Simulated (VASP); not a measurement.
# YTl (P4mm) in VASP: a series of runs

YTl is run at these levels: r2SCAN; tasks: single point.

All numbers are computed with VASP 6.6.1; they aren't measurements. Logs are shortened: lines on timing, memory, paths and dates and some standing lists are left out, and cuts for length are marked.

## 1. The cell of the first run

Symmetry: P4mm, No. 99, tetragonal system. The conventional cell has a = 3.751 Å, b = 3.751 Å, c = 3.751 Å, α = 90.00°, β = 90.00°, γ = 90.00°. Y (site symmetry 4mm) has 8 Tl at 3.22 to 3.28 Å and 6 Y at 3.75 Å within 4.2 Å. Within 4.2 Å of Tl (site symmetry 4mm) lie 8 Y at 3.22 to 3.28 Å and 6 Tl at 3.75 Å.

## 2. Single point, r2SCAN

File POSCAR:

```
YTl
1.0
    3.7510000000      0.0000000000      0.0000000000
    0.0000000000      3.7510000000      0.0000000000
    0.0000000000      0.0000000000      3.7510000000
Y Tl
1 1
Direct
    0.5000000000      0.5000000000      0.5000000000
    0.0133297787      0.0000000000      0.0000000000
```

File INCAR.step1:

```
SYSTEM = YTl
PREC = Accurate
ENCUT = 520
ISMEAR = 0
SIGMA = 0.15
LREAL = .FALSE.
LASPH = .TRUE.
NELM = 100
NBANDS = 19
GGA = PE
ALGO = Normal
EDIFF = 1E-4
LWAVE = .TRUE.
LCHARG = .FALSE.
```

File INCAR.step2:

```
SYSTEM = YTl
PREC = Accurate
ENCUT = 520
EDIFF = 1E-6
ISMEAR = 0
SIGMA = 0.15
LREAL = .FALSE.
LASPH = .TRUE.
NELM = 100
ALGO = Normal
ISIF = 2
LWAVE = .FALSE.
LCHARG = .TRUE.
METAGGA = R2SCAN
LMIXTAU = .TRUE.
LELF = .TRUE.
LVHAR = .TRUE.
NBANDS = 19
ISTART = 1
```

File KPOINTS:

```
regular mesh
0
G
  12 12 12
  0 0 0
```

Potentials or basis: VASP PAW PBE potentials, release 64 (Y_sv, Tl_d).

Run with:

```
> cat potpaw_PBE.64/Y_sv/POTCAR potpaw_PBE.64/Tl_d/POTCAR > POTCAR
> cp INCAR.step1 INCAR
> mpirun -np 1 vasp_std > vasp.out
> cp INCAR.step2 INCAR
> mpirun -np 1 vasp_std > vasp.out
```

OUTCAR:

```text
SYSTEM = YTl
   PREC = Accurate
   ENCUT = 520
   EDIFF = 1E-6
   ISMEAR = 0
   LREAL = .FALSE.
   LASPH = .TRUE.
   NELM = 100
   ISIF = 2
   METAGGA = R2SCAN
   ISTART = 1

 ion  position               nearest neighbor table
   1  0.500  0.500  0.500-   2 3.22   2 3.22   2 3.22   2 3.22   2 3.28   2 3.28   2 3.28   2 3.28

   2  0.013  0.000  0.000-   1 3.22   1 3.22   1 3.22   1 3.22   1 3.28   1 3.28   1 3.28   1 3.28

  LATTYP: Found a simple cubic cell.
 ALAT       =     3.7510000000

  Lattice vectors:

 A1 = (   3.7510000000,   0.0000000000,   0.0000000000)
 A2 = (   0.0000000000,   3.7510000000,   0.0000000000)
 A3 = (   0.0000000000,   0.0000000000,   3.7510000000)

Analysis of symmetry for initial positions (statically):
=====================================================================
 Subroutine PRICEL returns:
 Original cell was already a primitive cell.

 Routine SETGRP: Setting up the symmetry group for a
 simple cubic supercell.

 Subroutine GETGRP returns: Found  8 space group operations
 (whereof  8 operations were pure point group operations)
 out of a pool of 48 trial point group operations.

The static configuration has the point symmetry C_4v.

Analysis of symmetry for dynamics (positions and initial velocities):
=====================================================================
 Subroutine PRICEL returns:
 Original cell was already a primitive cell.

 Routine SETGRP: Setting up the symmetry group for a
 simple cubic supercell.

 Subroutine GETGRP returns: Found  8 space group operations
 (whereof  8 operations were pure point group operations)
 out of a pool of 48 trial point group operations.

The dynamic configuration has the point symmetry C_4v.

 Subroutine INISYM returns: Found  8 space group operations
 (whereof  8 operations are pure point group operations),
 and found     1 'primitive' translations

----------------------------------------------------------------------------------------

                                     Primitive cell

  volume of cell :      52.7766

  direct lattice vectors                    reciprocal lattice vectors
     3.751000000  0.000000000  0.000000000     0.266595575  0.000000000  0.000000000
     0.000000000  3.751000000  0.000000000     0.000000000  0.266595575  0.000000000
     0.000000000  0.000000000  3.751000000     0.000000000  0.000000000  0.266595575

  length of vectors
     3.751000000  3.751000000  3.751000000     0.266595575  0.266595575  0.266595575

  position of ions in fractional coordinates (direct lattice)
     0.500000000  0.500000000  0.500000000
[... 78 lines left out ...]
   EDIFF  = 0.1E-05   stopping-criterion for ELM
   LREAL  =      F    real-space projection
   EDIFFG = 0.1E-04   stopping-criterion for IOM
   NSW    =      0    number of steps for IOM
   IBRION =     -1    ionic relax: 0-MD 1-quasi-New 2-CG
   NFREE  =      0    steps in history (QN), initial steepest desc. (CG)
   ISIF   =      2    stress and relaxation
   ISYM   =      2    0-nonsym 1-usesym 2-fastsym
   POTIM  = 0.5000    time-step for ionic-motion
   TEBEG  =    0.0;   TEEND  =   0.0 temperature during run
   PSTRESS=    0.0 pullay stress
   NELECT =      24.0000    total number of electrons
   NUPDOWN=      -1.0000    fix difference up-down
   EMIN   =  10.00;   EMAX   =-10.00  energy-range for DOS
   EFERMI =   0.00;   METHOD = LEGACY
   ISMEAR =     0;   SIGMA  =   0.15  broadening in eV -4-tet -1-fermi 0-gaus
   EFERMI_NEDOS =   21; number of points for ismear=-14 and -15
   IALGO  =     38    algorithm
   IMIX   =      4    mixing-type and parameters
     AMIX     =   0.40;   BMIX     =  1.00
     AMIX_MAG =   1.60;   BMIX_MAG =  1.00
  volume/ion in A,a.u.               =      26.39       178.08
  Fermi-wavevector in a.u.,A,eV,Ry     =   1.258920  2.379014 21.563600  1.584880
  Thomas-Fermi vector in A             =   2.392506
   LORBIT       =      0    0 simple, 1 ext, 2 COOP (PROOUT), +10 PAW based schemes
   METAGGA = R2SCAN    functional components
   LHFCALC =     F    Hartree Fock is set to
   AEXX    =    0.0000 exact exchange contribution
   IVDW    =     0    specifies the selected vdW correction
   LEPSILON=     F    determine dielectric tensor
   LRPA    =     F    only Hartree local field effects (RPA)
 non-spin polarized calculation
 Gauss-broadening in eV      SIGMA  =   0.15
  energy-cutoff  :      520.00
  volume of cell :       52.78
 maximum number of plane-waves:      1452
 NGX is ok and might be reduce to    28
   NGX = 13   NGY = 13   NGZ = 13

 number of electron      24.0000007 magnetization

 Free energy of the ion-electron system (eV)
  ---------------------------------------------------
  ext. energy  EPLUGINS =         0.00000000
  ---------------------------------------------------
  free energy    TOTEN  =       -74.40964337 eV

  energy without entropy =      -74.39492129  energy(sigma->0) =      -74.40228233

 E-fermi :   6.2132     XC(G=0): -11.2762

 val. band max:        6.2104732571   @ k =   0.3333   0.0833   0.0000
 cond. band min:       6.2207886559   @ k =   0.0000   0.3333   0.0000
 fundamental gap:      0.0103153988
 Fermi energy:         6.2131749209

 k-point     1 :       0.0000    0.0000    0.0000
  band No.  band energies     occupation
      1     -38.5438      2.00000
      2     -17.7992      2.00000
      3     -17.7992      2.00000
      4     -17.7991      2.00000
      5      -6.0878      2.00000
      6      -6.0871      2.00000
[... 505 lines left out ...]
      6      -5.8763      2.00000
[... 11 lines left out ...]
     18      13.5859      0.00000
     19      14.5617      0.00000

 [... further k-points ...]

------------------------ aborting loop because EDIFF is reached ----------------------------------------

  FORCE on cell =-STRESS in cart. coord.  units (eV):
  Direction    XX          YY          ZZ          XY          YZ          ZX
  --------------------------------------------------------------------------------------
  -------------------------------------------------------------------------------------
  Total        0.5203395      0.5300831      0.5300831      0.0000000     -0.0000000     -0.0000000
  in kB       15.7963308     16.0921235     16.0921235      0.0000000     -0.0000000     -0.0000000
  external PRESSURE =      15.9935260 kB  Pullay stress =       0.0000000 kB

 VOLUME and BASIS-vectors are now :
 -----------------------------------------------------------------------------
  energy-cutoff  :      520.00
  volume of cell :       52.78
      direct lattice vectors                 reciprocal lattice vectors
     3.751000000  0.000000000  0.000000000     0.266595575  0.000000000  0.000000000
     0.000000000  3.751000000  0.000000000     0.000000000  0.266595575  0.000000000
     0.000000000  0.000000000  3.751000000     0.000000000  0.000000000  0.266595575

 POSITION                                       TOTAL-FORCE (eV/Angst)
 -----------------------------------------------------------------------------------
      1.87550      1.87550      1.87550         0.123402     -0.000000      0.000000
      0.05000      0.00000      0.00000        -0.123402      0.000000     -0.000000
 -----------------------------------------------------------------------------------
    total drift:                                0.000339      0.000000     -0.000002

  FREE ENERGIE OF THE ION-ELECTRON SYSTEM (eV)
  ---------------------------------------------------
  free  energy   TOTEN  =       -74.4096433687 eV

  energy  without entropy=      -74.3949212869  energy(sigma->0) =      -74.40228233
```

It took 13 min on 1 thread of Intel Xeon 8259CL, shared host; peak memory 0.36 GiB.

What came out:

```yaml
Free_energy: -74.4096 eV
Pressure: 1.6 GPa
Largest_force: 0.123 eV/Å
Band_gap_on_the_k_mesh: zero (bands 12 and 13 overlap by 2.95 eV)
```

Forces in eV/Å, atoms in the order of the input:
```
Y    0.123  0.000  0.000
Tl  -0.123  0.000  0.000
```

Caveat: the cell differs from its parent crystal (all Tl atoms moved -0.050 Å, as atom 2 towards its neighbour atom 2 (Tl) at 3.751 Å); the PAW data sets were made with another functional, which shifts forces and pressure a little; spin-orbit coupling is left out, which moves the levels of the heavy elements.

## 3. Single point, r2SCAN

POSCAR: that of step 2 with these lines changed.

```diff
@@ -9,2 +9,2 @@
     0.5000000000      0.5000000000      0.5000000000
-    0.0133297787      0.0000000000      0.0000000000
+   -0.0066648894      0.0000000000      0.0000000000
```

File INCAR.step1:

```
PREC = Accurate
ENCUT = 520
ISMEAR = 0
SIGMA = 0.15
LREAL = F
LASPH = T
NELM = 80
NBANDS = 19
GGA = PE
ALGO = Normal
EDIFF = 1E-4
LWAVE = T
LCHARG = F
```

File INCAR.step2:

```
PREC = Accurate
ENCUT = 520
EDIFF = 1E-6
ISMEAR = 0
SIGMA = 0.15
LREAL = F
LASPH = T
NELM = 80
ALGO = Normal
ISIF = 2
LWAVE = F
LCHARG = F
METAGGA = R2SCAN
LMIXTAU = T
NBANDS = 19
ISTART = 1
```

File KPOINTS:

```
Automatic mesh
0
Gamma
  12 12 12
```

Potentials or basis: VASP PAW PBE potentials, release 64 (Y_sv, Tl_d).

Run with:

```
> cat potpaw_PBE.64/Y_sv/POTCAR potpaw_PBE.64/Tl_d/POTCAR > POTCAR
> cp INCAR.step1 INCAR
> mpirun -np 1 vasp_std > vasp.out
> cp INCAR.step2 INCAR
> mpirun -np 1 vasp_std > vasp.out
```

It took 15 min on 1 thread of Intel Xeon 8259CL, shared host; peak memory 0.36 GiB.

Results (log left out):

```
Free energy            : -74.4120 eV
Pressure               : 1.6 GPa
Largest force          : 0.062 eV/Å
Band gap on the k mesh : zero (bands 12 and 13 overlap by 2.96 eV)
```

Forces in eV/Å, atoms in the order of the input:
```
Y   -0.062  0.000  0.000
Tl   0.062  0.000  0.000
```

Levels at points of the mesh, in eV from the Fermi level:
```
           k point  band 10  band 11  band 12  band 13  band 14  band 15
(0.00, 0.00, 0.00)    -9.61    -0.12    -0.11     3.12     3.12     3.13
(0.50, 0.00, 0.00)    -7.38    -4.42     0.05     0.66     0.66     3.64
(0.00, 0.50, 0.00)    -7.38    -4.42     0.06     0.66     0.66     3.64
(0.50, 0.50, 0.00)    -6.75    -1.76    -1.76    -0.01     2.55     2.55
(0.00, 0.50, 0.50)    -6.75    -1.76    -1.76    -0.01     2.55     2.55
(0.50, 0.50, 0.50)    -4.56    -2.75    -2.75    -2.75     4.40     4.40
```

Caveat: the cell differs from its parent crystal (all Tl atoms moved +0.025 Å, as atom 2 towards its neighbour atom 2 (Tl) at 3.751 Å); the PAW data sets were made with another functional, which shifts forces and pressure a little; spin-orbit coupling is left out, which moves the levels of the heavy elements.
